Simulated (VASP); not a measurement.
# ScPt3 (Pm-3m) in VASP: a series of runs

The runs below take ScPt3 through single point, with PBEsol.

Everything below comes from runs of VASP 6.6.1. Logs are shortened: lines on timing, memory, paths and dates and some standing lists are left out, and cuts for length are marked.

## (1) The cell of the first run

It takes space group Pm-3m (No. 221, cubic). The conventional cell has a = 4.029 Å, b = 4.029 Å, c = 4.029 Å, α = 90.00°, β = 90.00°, γ = 90.00°. Sc (site symmetry m-3m) has 12 Pt at 2.85 Å within 3.8 Å. Pt (site symmetry 4/mmm) has 4 Sc at 2.85 Å and 8 Pt at 2.85 Å within 3.8 Å.

## (2) Single point, PBEsol (16.35 Å³/atom)

Contents of INCAR:

```
PREC = Accurate
ENCUT = 520
EDIFF = 1E-6
ISMEAR = 0
SIGMA = 0.1
LREAL = F
LASPH = T
NELM = 80
ALGO = Normal
ISIF = 2
LWAVE = F
LCHARG = T
GGA = PS
LELF = T
LVHAR = T
NBANDS = 28
```

Contents of KPOINTS:

```
Automatic mesh
0
Gamma
  10 10 10
```

Contents of POSCAR:

```
ScPt3
1.0
    4.0290191707      0.0000000000      0.0000000000
    0.0000000000      4.0290191707      0.0000000000
    0.0000000000      0.0000000000      4.0290191707
Sc Pt
1 3
Direct
    0.0000000000      0.0000000000      0.0000000000
    0.0000000000      0.5000000000      0.5000000000
    0.5000000000      0.0000000000      0.5000000000
    0.5000000000      0.5000000000      0.0000000000
```

Potentials or basis: VASP PAW PBE potentials, release 64 (Sc_sv, Pt).

On the command line:

```sh
$ cat potpaw_PBE.64/Sc_sv/POTCAR potpaw_PBE.64/Pt/POTCAR > POTCAR
$ mpirun -np 1 vasp_std > vasp.out
```

OUTCAR:

```text
PREC = Accurate
   ENCUT = 520
   EDIFF = 1E-6
   ISMEAR = 0
   LREAL = F
   LASPH = T
   NELM = 80
   ISIF = 2
   GGA = PS

 ion  position               nearest neighbor table
   1  0.000  0.000  0.000-   2 2.85   3 2.85   4 2.85   2 2.85   3 2.85   2 2.85   4 2.85   2 2.85
                             3 2.85   4 2.85   3 2.85   4 2.85
   2  0.000  0.500  0.500-   1 2.85   3 2.85   4 2.85   1 2.85   4 2.85   1 2.85   3 2.85   1 2.85
                             3 2.85   4 2.85   4 2.85   3 2.85
   3  0.500  0.000  0.500-   1 2.85   2 2.85   4 2.85   1 2.85   4 2.85   2 2.85   4 2.85   4 2.85
                             1 2.85   2 2.85   1 2.85   2 2.85
   4  0.500  0.500  0.000-   1 2.85   2 2.85   3 2.85   2 2.85   3 2.85   1 2.85   3 2.85   3 2.85
                             1 2.85   2 2.85   2 2.85   1 2.85

  LATTYP: Found a simple cubic cell.
 ALAT       =     4.0290191707

  Lattice vectors:

 A1 = (   4.0290191707,   0.0000000000,   0.0000000000)
 A2 = (   0.0000000000,   4.0290191707,   0.0000000000)
 A3 = (   0.0000000000,   0.0000000000,   4.0290191707)

Analysis of symmetry for initial positions (statically):
=====================================================================
 Subroutine PRICEL returns:
 Original cell was already a primitive cell.

 Routine SETGRP: Setting up the symmetry group for a
 simple cubic supercell.

 Subroutine GETGRP returns: Found 48 space group operations
 (whereof 48 operations were pure point group operations)
 out of a pool of 48 trial point group operations.

The static configuration has the point symmetry O_h .

Analysis of symmetry for dynamics (positions and initial velocities):
=====================================================================
 Subroutine PRICEL returns:
 Original cell was already a primitive cell.

 Routine SETGRP: Setting up the symmetry group for a
 simple cubic supercell.

 Subroutine GETGRP returns: Found 48 space group operations
 (whereof 48 operations were pure point group operations)
 out of a pool of 48 trial point group operations.

The dynamic configuration has the point symmetry O_h .

 Subroutine INISYM returns: Found 48 space group operations
 (whereof 48 operations are pure point group operations),
 and found     1 'primitive' translations

----------------------------------------------------------------------------------------

                                     Primitive cell

  volume of cell :      65.4030

  direct lattice vectors                    reciprocal lattice vectors
     4.029019171  0.000000000  0.000000000     0.248199365  0.000000000  0.000000000
[... 88 lines left out ...]
   ENCUT  =  520.0 eV  38.22 Ry    6.18 a.u.   7.49  7.49  7.49*2*pi/ulx,y,z
   NELM   =     80;   NELMIN=  2; NELMDL= -5     # of ELM steps
   EDIFF  = 0.1E-05   stopping-criterion for ELM
   LREAL  =      F    real-space projection
[... 7 lines left out ...]
   TEBEG  =    0.0;   TEEND  =   0.0 temperature during run
   PSTRESS=    0.0 pullay stress
   NELECT =      41.0000    total number of electrons
   NUPDOWN=      -1.0000    fix difference up-down
   EMIN   =  10.00;   EMAX   =-10.00  energy-range for DOS
   EFERMI =   0.00;   METHOD = LEGACY
   ISMEAR =     0;   SIGMA  =   0.10  broadening in eV -4-tet -1-fermi 0-gaus
   EFERMI_NEDOS =   21; number of points for ismear=-14 and -15
   IALGO  =     38    algorithm
   IMIX   =      4    mixing-type and parameters
     AMIX     =   0.40;   BMIX     =  1.00
     AMIX_MAG =   1.60;   BMIX_MAG =  1.00
  volume/ion in A,a.u.               =      16.35       110.34
  Fermi-wavevector in a.u.,A,eV,Ry     =   1.401103  2.647701 26.709462  1.963090
  Thomas-Fermi vector in A             =   2.523998
   LORBIT       =      0    0 simple, 1 ext, 2 COOP (PROOUT), +10 PAW based schemes
   GGA     = PS    functional components
   LHFCALC =     F    Hartree Fock is set to
   AEXX    =    0.0000 exact exchange contribution
   IVDW    =     0    specifies the selected vdW correction
   LEPSILON=     F    determine dielectric tensor
   LRPA    =     F    only Hartree local field effects (RPA)
 non-spin polarized calculation
 Gauss-broadening in eV      SIGMA  =   0.10
  energy-cutoff  :      520.00
  volume of cell :       65.40
 maximum number of plane-waves:      1791
 NGX is ok and might be reduce to    30
   NGX = 15   NGY = 15   NGZ = 15

 number of electron      41.0000005 magnetization

 Free energy of the ion-electron system (eV)
  ---------------------------------------------------
  ext. energy  EPLUGINS =         0.00000000
  ---------------------------------------------------
  free energy    TOTEN  =       -31.61310523 eV

  energy without entropy =      -31.59910279  energy(sigma->0) =      -31.60610401

 E-fermi :   8.7268     XC(G=0): -12.8145

 val. band max:        8.6962834404   @ k =   0.2000   0.2000   0.0000
 cond. band min:       8.7353843393   @ k =   0.4000   0.3000   0.3000
 fundamental gap:      0.0391008989
 Fermi energy:         8.7268094317

 k-point     1 :       0.0000    0.0000    0.0000
  band No.  band energies     occupation
      1     -40.1058      2.00000
      2     -18.8361      2.00000
      3     -18.8361      2.00000
      4     -18.8361      2.00000
      5       0.0551      2.00000
      6       2.8918      2.00000
[... 733 lines left out ...]
     27      14.5150      0.00000
     28      14.8203      0.00000

 [... further k-points ...]

------------------------ aborting loop because EDIFF is reached ----------------------------------------

  FORCE on cell =-STRESS in cart. coord.  units (eV):
  Direction    XX          YY          ZZ          XY          YZ          ZX
  --------------------------------------------------------------------------------------
  -------------------------------------------------------------------------------------
  Total       -4.7099777     -4.7099777     -4.7099777      0.0000000      0.0000000     -0.0000000
  in kB     -115.3802377   -115.3802377   -115.3802377      0.0000000      0.0000000     -0.0000000
  external PRESSURE =    -115.3802377 kB  Pullay stress =       0.0000000 kB

 VOLUME and BASIS-vectors are now :
 -----------------------------------------------------------------------------
  energy-cutoff  :      520.00
  volume of cell :       65.40
      direct lattice vectors                 reciprocal lattice vectors
     4.029019171  0.000000000  0.000000000     0.248199365  0.000000000  0.000000000
     0.000000000  4.029019171  0.000000000     0.000000000  0.248199365  0.000000000
     0.000000000  0.000000000  4.029019171     0.000000000  0.000000000  0.248199365

 POSITION                                       TOTAL-FORCE (eV/Angst)
 -----------------------------------------------------------------------------------
      0.00000      0.00000      0.00000         0.000000      0.000000      0.000000
      0.00000      2.01451      2.01451         0.000000      0.000000      0.000000
      2.01451      0.00000      2.01451         0.000000      0.000000      0.000000
      2.01451      2.01451      0.00000         0.000000      0.000000      0.000000
 -----------------------------------------------------------------------------------
    total drift:                                0.000000      0.000000     -0.000000

  FREE ENERGIE OF THE ION-ELECTRON SYSTEM (eV)
  ---------------------------------------------------
  free  energy   TOTEN  =       -31.6131052318 eV

  energy  without entropy=      -31.5991027884  energy(sigma->0) =      -31.60610401
```

Wall time 93 s (1 thread of Intel Xeon 8259CL, shared host); peak memory 0.23 GiB.

What came out:

```yaml
Free_energy: -31.6131 eV
Pressure: -11.5 GPa
Band_gap_on_the_k_mesh: zero (an odd number of electrons rules out a gap without spin polarisation)
```

Caveat: the cell stands under tension; the PAW data sets were made with another functional, which shifts forces and pressure a little; spin-orbit coupling is left out, which moves the levels of the heavy elements.

## (3) Single point, PBEsol (16.97 Å³/atom)

This run uses another cell than the first one, of 16.97 Å³/atom.

Contents of INCAR:

```
PREC = Accurate
ENCUT = 520
EDIFF = 1E-6
ISMEAR = 0
SIGMA = 0.1
LREAL = False
LASPH = True
NELM = 60
ALGO = Normal
ISIF = 2
LWAVE = False
LCHARG = False
GGA = PS
NBANDS = 28
```

KPOINTS is that of step 2.

Contents of POSCAR:

```
ScPt3
1.0
    4.0790742164      0.0000000000      0.0000000000
    0.0000000000      4.0790742164      0.0000000000
    0.0000000000      0.0000000000      4.0790742164
Sc Pt
1 3
Direct
    0.0000000000      0.0000000000      0.0000000000
    0.0000000000      0.5000000000      0.5000000000
    0.5000000000      0.0000000000      0.5000000000
    0.5000000000      0.5000000000      0.0000000000
```

Potentials or basis: VASP PAW PBE potentials, release 64 (Sc_sv, Pt).

On the command line:

```sh
$ cat potpaw_PBE.64/Sc_sv/POTCAR potpaw_PBE.64/Pt/POTCAR > POTCAR
$ mpirun -np 1 vasp_std > vasp.out
```

It took 92 s on 1 thread of Intel Xeon 8259CL, shared host; peak memory 0.24 GiB.

It converged, with:

```
Free energy            : -31.3923 eV
Pressure               : -17.1 GPa
Band gap on the k mesh : zero (an odd number of electrons rules out a gap without spin polarisation)
```

Levels at points of the mesh, in eV from the Fermi level:
| k point | band 18 | band 19 | band 20 | band 21 | band 22 | band 23 | band 24 | band 25 |
| --- | --- | --- | --- | --- | --- | --- | --- | --- |
| (0.00, 0.00, 0.00) | 0.42 | 0.42 | 0.42 | 2.40 | 2.40 | 2.40 | 3.10 | 3.10 |
| (0.50, 0.00, 0.00) | -1.71 | -1.67 | -0.68 | 0.42 | 1.73 | 1.73 | 2.58 | 2.75 |
| (0.50, 0.50, 0.00) | -2.06 | -1.42 | -1.40 | -0.86 | 1.71 | 1.71 | 2.27 | 2.27 |
| (0.50, 0.50, 0.50) | 0.04 | 0.04 | 0.04 | 0.46 | 0.46 | 0.46 | 2.39 | 2.39 |

Caveat: the cell stands under tension; the PAW data sets were made with another functional, which shifts forces and pressure a little; spin-orbit coupling is left out, which moves the levels of the heavy elements.

The gap in the log of VASP goes by the Fermi energy; the results here count the filled bands.